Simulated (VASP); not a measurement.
# MoPdRu2 in VASP: a series of runs

The runs below take MoPdRu2 through single point, with PBEsol.

Everything below comes from runs of VASP 6.6.1. Logs are shortened: lines on timing, memory, paths and dates and some standing lists are left out, and cuts for length are marked.

**1. The cell of the first run**

Symmetry: P-6m2, No. 187, hexagonal system. Conventional cell: a = 2.755 Å, b = 2.755 Å, c = 8.835 Å, α = 90.00°, β = 90.00°, γ = 120.00°. Pd (site symmetry -6m2) has 6 Pd at 2.75 Å and 6 Ru at 2.78 Å within 3.6 Å. Ru (site symmetry 3m) has 3 Mo at 2.67 Å and 6 Ru at 2.75 Å and 3 Pd at 2.78 Å within 3.5 Å. Within 3.5 Å of Mo (site symmetry -6m2) lie 6 Ru at 2.67 Å and 6 Mo at 2.75 Å.

**2. Single point, PBEsol (14.52 Å³/atom)**

INCAR reads:

```
SYSTEM = MoPdRu2
ALGO     = Fast           ! electronic algorithm
EDIFF    = 1E-7           ! SCF threshold, eV
ENCUT    = 520            ! plane-wave cutoff, eV
GGA      = PS             ! functional
ISIF     = 2              ! what is computed and relaxed
ISMEAR   = -1             ! smearing method
LASPH    = .True.         ! aspherical terms in the spheres
LCHARG   = .False.        ! write CHGCAR
LREAL    = .False.        ! projectors in reciprocal space
LWAVE    = .False.        ! write WAVECAR
NBANDS   = 34             ! bands
NELM     = 60             ! most SCF steps
PREC     = Accurate       ! precision mode
SIGMA    = 0.05           ! smearing width, eV
```

KPOINTS reads:

```
k-points
0
Gamma
  11 11 3
  0 0 0
```

POSCAR reads:

```
MoPdRu2
1.0
    2.7548203906      0.0000000000      0.0000000000
   -1.3774101952      2.3857444410      0.0000000000
    0.0000000000      0.0000000000      8.8349624966
Pd Ru Mo
1 2 1
Direct
    0.0000000000      0.0000000000      0.5000000000
    0.6666666667      0.3333333333      0.7578490000
    0.6666666667      0.3333333333      0.2421510000
    0.0000000000      0.0000000000      0.0000000000
```

Potentials or basis: VASP PAW PBE potentials, release 64 (Pd, Ru_pv, Mo_sv).

On the command line:

```bash
> cat potpaw_PBE.64/Pd/POTCAR potpaw_PBE.64/Ru_pv/POTCAR potpaw_PBE.64/Mo_sv/POTCAR > POTCAR
> mpirun -np 1 vasp_std > vasp.out
```

OUTCAR:

```text
SYSTEM = MoPdRu2
   EDIFF = 1E-7
   ENCUT = 520
   GGA = PS
   ISIF = 2
   ISMEAR = -1
   LASPH = .True.
   LREAL = .False.
   NELM = 60
   PREC = Accurate

 ion  position               nearest neighbor table
   1  0.000  0.000  0.500-   2 2.78   3 2.78   2 2.78   3 2.78   2 2.78   3 2.78
   2  0.667  0.333  0.758-   4 2.67   4 2.67   4 2.67   1 2.78   1 2.78   1 2.78
   3  0.667  0.333  0.242-   4 2.67   4 2.67   4 2.67   1 2.78   1 2.78   1 2.78
   4  0.000  0.000  0.000-   2 2.67   3 2.67   2 2.67   3 2.67   2 2.67   3 2.67

  LATTYP: Found a hexagonal cell.
 ALAT       =     2.7548203906
 C/A-ratio  =     3.2070920220

  Lattice vectors:

 A1 = (   2.7548203906,   0.0000000000,   0.0000000000)
 A2 = (  -1.3774101952,   2.3857444410,   0.0000000000)
 A3 = (   0.0000000000,   0.0000000000,   8.8349624966)

Analysis of symmetry for initial positions (statically):
=====================================================================
 Subroutine PRICEL returns:
 Original cell was already a primitive cell.

 Routine SETGRP: Setting up the symmetry group for a
 hexagonal supercell.

 Subroutine GETGRP returns: Found 12 space group operations
 (whereof 12 operations were pure point group operations)
 out of a pool of 24 trial point group operations.

The static configuration has the point symmetry D_3h.

Analysis of symmetry for dynamics (positions and initial velocities):
=====================================================================
 Subroutine PRICEL returns:
 Original cell was already a primitive cell.

 Routine SETGRP: Setting up the symmetry group for a
 hexagonal supercell.

 Subroutine GETGRP returns: Found 12 space group operations
 (whereof 12 operations were pure point group operations)
 out of a pool of 24 trial point group operations.

The dynamic configuration has the point symmetry D_3h.

 Subroutine INISYM returns: Found 12 space group operations
 (whereof 12 operations are pure point group operations),
 and found     1 'primitive' translations

----------------------------------------------------------------------------------------

                                     Primitive cell

  volume of cell :      58.0660

  direct lattice vectors                    reciprocal lattice vectors
     2.754820391  0.000000000  0.000000000     0.363000072  0.209578189  0.000000000
    -1.377410195  2.385744441  0.000000000     0.000000000  0.419156379  0.000000000
     0.000000000  0.000000000  8.834962497     0.000000000  0.000000000  0.113186672

  length of vectors
[... 86 lines left out ...]
   EDIFF  = 0.1E-06   stopping-criterion for ELM
   LREAL  =      F    real-space projection
   EDIFFG = 0.1E-05   stopping-criterion for IOM
   NSW    =      0    number of steps for IOM
   IBRION =     -1    ionic relax: 0-MD 1-quasi-New 2-CG
   NFREE  =      0    steps in history (QN), initial steepest desc. (CG)
   ISIF   =      2    stress and relaxation
   ISYM   =      2    0-nonsym 1-usesym 2-fastsym
   POTIM  = 0.5000    time-step for ionic-motion
   TEBEG  =    0.0;   TEEND  =   0.0 temperature during run
   PSTRESS=    0.0 pullay stress
   NELECT =      52.0000    total number of electrons
   NUPDOWN=      -1.0000    fix difference up-down
   EMIN   =  10.00;   EMAX   =-10.00  energy-range for DOS
   EFERMI =   0.00;   METHOD = LEGACY
   ISMEAR =    -1;   SIGMA  =   0.05  broadening in eV -4-tet -1-fermi 0-gaus
   EFERMI_NEDOS =   21; number of points for ismear=-14 and -15
   IALGO  =     68    algorithm
   IMIX   =      4    mixing-type and parameters
     AMIX     =   0.40;   BMIX     =  1.00
     AMIX_MAG =   1.60;   BMIX_MAG =  1.00
  volume/ion in A,a.u.               =      14.52        97.96
  Fermi-wavevector in a.u.,A,eV,Ry     =   1.577982  2.981953 33.878865  2.490026
  Thomas-Fermi vector in A             =   2.678582
   LORBIT       =      0    0 simple, 1 ext, 2 COOP (PROOUT), +10 PAW based schemes
   GGA     = PS    functional components
   LHFCALC =     F    Hartree Fock is set to
   AEXX    =    0.0000 exact exchange contribution
   IVDW    =     0    specifies the selected vdW correction
   LEPSILON=     F    determine dielectric tensor
   LRPA    =     F    only Hartree local field effects (RPA)
 non-spin polarized calculation
 RMM-DIIS sequential band-by-band and
  energy-cutoff  :      520.00
  volume of cell :       58.07
 maximum number of plane-waves:      1593
   NGX = 11   NGY = 11   NGZ = 33

 number of electron      51.9999996 magnetization

 Free energy of the ion-electron system (eV)
  ---------------------------------------------------
  ext. energy  EPLUGINS =         0.00000000
  ---------------------------------------------------
  free energy    TOTEN  =       -37.70823980 eV

  energy without entropy =      -37.66025572  energy(sigma->0) =      -37.68424776

 E-fermi :  11.4891     XC(G=0): -13.7767

 val. band max:       11.4837561454   @ k =   0.2727   0.0000   0.3333
 cond. band min:      11.4930921753   @ k =   0.3636   0.0000   0.3333
 fundamental gap:      0.0093360299
 Fermi energy:        11.4890815042

 k-point     1 :       0.0000    0.0000    0.0000
  band No.  band energies     occupation
      1     -49.0908      2.00000
      2     -30.9697      2.00000
      3     -30.9424      2.00000
      4     -30.6683      2.00000
      5     -30.6683      2.00000
      6     -30.6679      2.00000
[... 877 lines left out ...]
     33      15.1070      0.00000
     34      17.3254      0.00000

 [... further k-points ...]

------------------------ aborting loop because EDIFF is reached ----------------------------------------

  FORCE on cell =-STRESS in cart. coord.  units (eV):
  Direction    XX          YY          ZZ          XY          YZ          ZX
  --------------------------------------------------------------------------------------
  -------------------------------------------------------------------------------------
  Total       -2.0933841     -2.0933841     -2.7827970     -0.0000000      0.0000000     -0.0000000
  in kB      -57.7613843    -57.7613843    -76.7839047     -0.0000000      0.0000000     -0.0000000
  external PRESSURE =     -64.1022244 kB  Pullay stress =       0.0000000 kB

 VOLUME and BASIS-vectors are now :
 -----------------------------------------------------------------------------
  energy-cutoff  :      520.00
  volume of cell :       58.07
      direct lattice vectors                 reciprocal lattice vectors
     2.754820391  0.000000000  0.000000000     0.363000072  0.209578189  0.000000000
    -1.377410195  2.385744441  0.000000000     0.000000000  0.419156379  0.000000000
     0.000000000  0.000000000  8.834962497     0.000000000  0.000000000  0.113186672

 POSITION                                       TOTAL-FORCE (eV/Angst)
 -----------------------------------------------------------------------------------
      0.00000      0.00000      4.41748         0.000000     -0.000000      0.000000
      1.37741      0.79525      6.69557        -0.000000      0.000000     -0.045356
      1.37741      0.79525      2.13940        -0.000000      0.000000      0.045356
      0.00000      0.00000      0.00000        -0.000000     -0.000000      0.000000
 -----------------------------------------------------------------------------------
    total drift:                                0.000000     -0.000000      0.000000

  FREE ENERGIE OF THE ION-ELECTRON SYSTEM (eV)
  ---------------------------------------------------
  free  energy   TOTEN  =       -37.7082397986 eV

  energy  without entropy=      -37.6602557211  energy(sigma->0) =      -37.68424776
```

OSZICAR:

```text
N       E                     dE             d eps       ncg     rms          rms(c)
DAV:   1     0.544568298322E+03    0.54457E+03   -0.30046E+04  2176   0.163E+03
DAV:   2    -0.247134244524E+02   -0.56928E+03   -0.55244E+03  2390   0.485E+02
DAV:   3    -0.407413694996E+02   -0.16028E+02   -0.15400E+02  2342   0.854E+01
[... 11 lines left out ...]
RMM:  15    -0.377082399070E+02   -0.22630E-05   -0.46091E-05  3097   0.334E-02    0.201E-02
RMM:  16    -0.377082463457E+02   -0.64387E-05   -0.11581E-05  2511   0.221E-02    0.219E-02
RMM:  17    -0.377082398674E+02    0.64783E-05   -0.84140E-06  2321   0.170E-02    0.721E-03
RMM:  18    -0.377082398442E+02    0.23244E-07   -0.16600E-06  2527   0.524E-03    0.387E-03
RMM:  19    -0.377082397986E+02    0.45550E-07   -0.20088E-07  1587   0.205E-03
   1 F= -.37708240E+02 E0= -.37684248E+02  d E =-.479841E-01
```

It took 78 s on 1 thread of Intel Xeon Platinum 8259CL at 2.50GHz (Skylake/Cascade Lake), shared host; peak memory 0.21 GiB.

Results:

```yaml
Free_energy: -37.7082 eV
Pressure: -6.4 GPa
Largest_force: 0.045 eV/Å
Band_gap_on_the_k_mesh: zero (bands 26 and 27 overlap by 2.51 eV)
```

Forces in eV/Å, atoms in the order of the input:
```
Pd   0.000  0.000  0.000
Ru   0.000  0.000 -0.045
Ru   0.000  0.000  0.045
Mo   0.000  0.000  0.000
```

Levels at points of the mesh, in eV from the Fermi level:
| k point | band 22 | band 23 | band 24 | band 25 | band 26 | band 27 | band 28 | band 29 | band 30 | band 31 |
| --- | --- | --- | --- | --- | --- | --- | --- | --- | --- | --- |
| (0.00, 0.00, 0.00) | -1.86 | -1.41 | -1.41 | -1.14 | -1.02 | -1.02 | 0.20 | 0.20 | 1.19 | 1.19 |

Caveat: the cell stands under tension; the PAW data sets were made with another functional, which shifts forces and pressure a little.

**3. Single point, PBEsol**

This run uses another cell than the first one, of 14.81 Å³/atom.

INCAR reads:

```
ALGO = Fast
EDIFF = 1E-6
ENCUT = 520
GGA = PS
ISIF = 2
ISMEAR = -1
LASPH = T
LCHARG = F
LREAL = F
LWAVE = F
NBANDS = 34
NELM = 60
PREC = Accurate
SIGMA = 0.05
```

KPOINTS reads:

```
k-points
0
Gamma
  11 11 3
```

POSCAR reads:

```
MoPdRu2
1.0
    2.7734346065      0.0000000000      0.0000000000
   -1.3867173032      2.4018648249      0.0000000000
    0.0000000000      0.0000000000      8.8946600000
Pd Ru Mo
1 2 1
Direct
    0.0000000000      0.0000000000      0.5000000000
    0.6666666667      0.3333333333      0.7578490000
    0.6666666667      0.3333333333      0.2421510000
    0.0000000000      0.0000000000      0.0000000000
```

Potentials or basis: VASP PAW PBE potentials, release 64 (Pd, Ru_pv, Mo_sv).

On the command line:

```bash
> cat potpaw_PBE.64/Pd/POTCAR potpaw_PBE.64/Ru_pv/POTCAR potpaw_PBE.64/Mo_sv/POTCAR > POTCAR
> mpirun -np 1 vasp_std > vasp.out
```

It took 84 s on 1 thread of Intel Xeon Platinum 8259CL at 2.50GHz (Skylake/Cascade Lake), shared host; peak memory 0.23 GiB.

Results (log left out):

| Property | Result |
| --- | --- |
| Free energy | -37.6436 eV |
| Pressure | -11.2 GPa |
| Largest force | 0.066 eV/Å |
| Band gap on the k mesh | zero (bands 26 and 27 overlap by 2.44 eV) |

Forces on the atoms (eV/Å):
```
Pd   0.000  0.000  0.000
Ru   0.000  0.000  0.066
Ru   0.000  0.000 -0.066
Mo   0.000  0.000  0.000
```

Stress tensor (GPa, compression positive):
```
-10.57   0.00   0.00
  0.00 -10.57   0.00
  0.00   0.00 -12.60
```

Levels at points of the mesh, in eV from the Fermi level:
```tsv
k point	band 24	band 25	band 26	band 27	band 28	band 29
(0.00, 0.00, 0.00)	-1.37	-1.10	-0.99	-0.99	0.19	0.19
```

Caveat: the cell stands under tension; the PAW data sets were made with another functional, which shifts forces and pressure a little.

**4. Single point, PBEsol (15.11 Å³/atom)**

This run uses another cell than the first one, of 15.11 Å³/atom.

INCAR reads:

```
SYSTEM = MoPdRu2
PREC     = Accurate       ! precision mode
ENCUT    = 520            ! plane-wave cutoff, eV
EDIFF    = 1E-6           ! SCF threshold, eV
ISMEAR   = -1             ! smearing method
SIGMA    = 0.05           ! smearing width, eV
LREAL    = .FALSE.        ! projectors in reciprocal space
LASPH    = .TRUE.         ! aspherical terms in the spheres
NELM     = 60             ! most SCF steps
ALGO     = Normal         ! electronic algorithm
ISIF     = 2              ! what is computed and relaxed
LWAVE    = .FALSE.        ! write WAVECAR
LCHARG   = .FALSE.        ! write CHGCAR
GGA      = PS             ! functional
NBANDS   = 34             ! bands
```

KPOINTS reads:

```
Automatic mesh
0
G
  11 11 3
  0 0 0
```

POSCAR reads:

```
MoPdRu2
1.0
    2.7918022584      0.0000000000      0.0000000000
   -1.3959011291      2.4177716780      0.0000000000
    0.0000000000      0.0000000000      8.9535667498
Pd Ru Mo
1 2 1
Direct
    0.0000000000      0.0000000000      0.5000000000
    0.6666666667      0.3333333333      0.7578490000
    0.6666666667      0.3333333333      0.2421510000
    0.0000000000      0.0000000000      0.0000000000
```

On the command line:

```bash
> cat potpaw_PBE.64/Pd/POTCAR potpaw_PBE.64/Ru_pv/POTCAR potpaw_PBE.64/Mo_sv/POTCAR > POTCAR
> mpirun -np 1 vasp_std > vasp.out
```

It took 64 s on 1 thread of Intel Xeon Platinum 8259CL at 2.50GHz (Skylake/Cascade Lake), shared host; peak memory 0.23 GiB.

It converged, with:

- Free energy: -37.5452 eV
- Pressure: -15.5 GPa
- Largest force: 0.170 eV/Å
- Band gap on the k mesh: zero (bands 26 and 27 overlap by 2.37 eV)

Forces in eV/Å, atoms in the order of the input:
```
Pd   0.000  0.000  0.000
Ru   0.000  0.000  0.170
Ru   0.000  0.000 -0.170
Mo   0.000  0.000  0.000
```

Stress tensor (GPa, compression positive):
```
-14.82   0.00   0.00
  0.00 -14.82   0.00
  0.00   0.00 -16.95
```

Levels at points of the mesh, in eV from the Fermi level:
```tsv
k point	band 23	band 24	band 25	band 26	band 27	band 28	band 29	band 30
(0.00, 0.00, 0.00)	-1.33	-1.33	-1.07	-0.95	-0.95	0.19	0.19	1.12
```

Caveat: the cell stands under tension; the PAW data sets were made with another functional, which shifts forces and pressure a little.

[end of part 1 of 3]
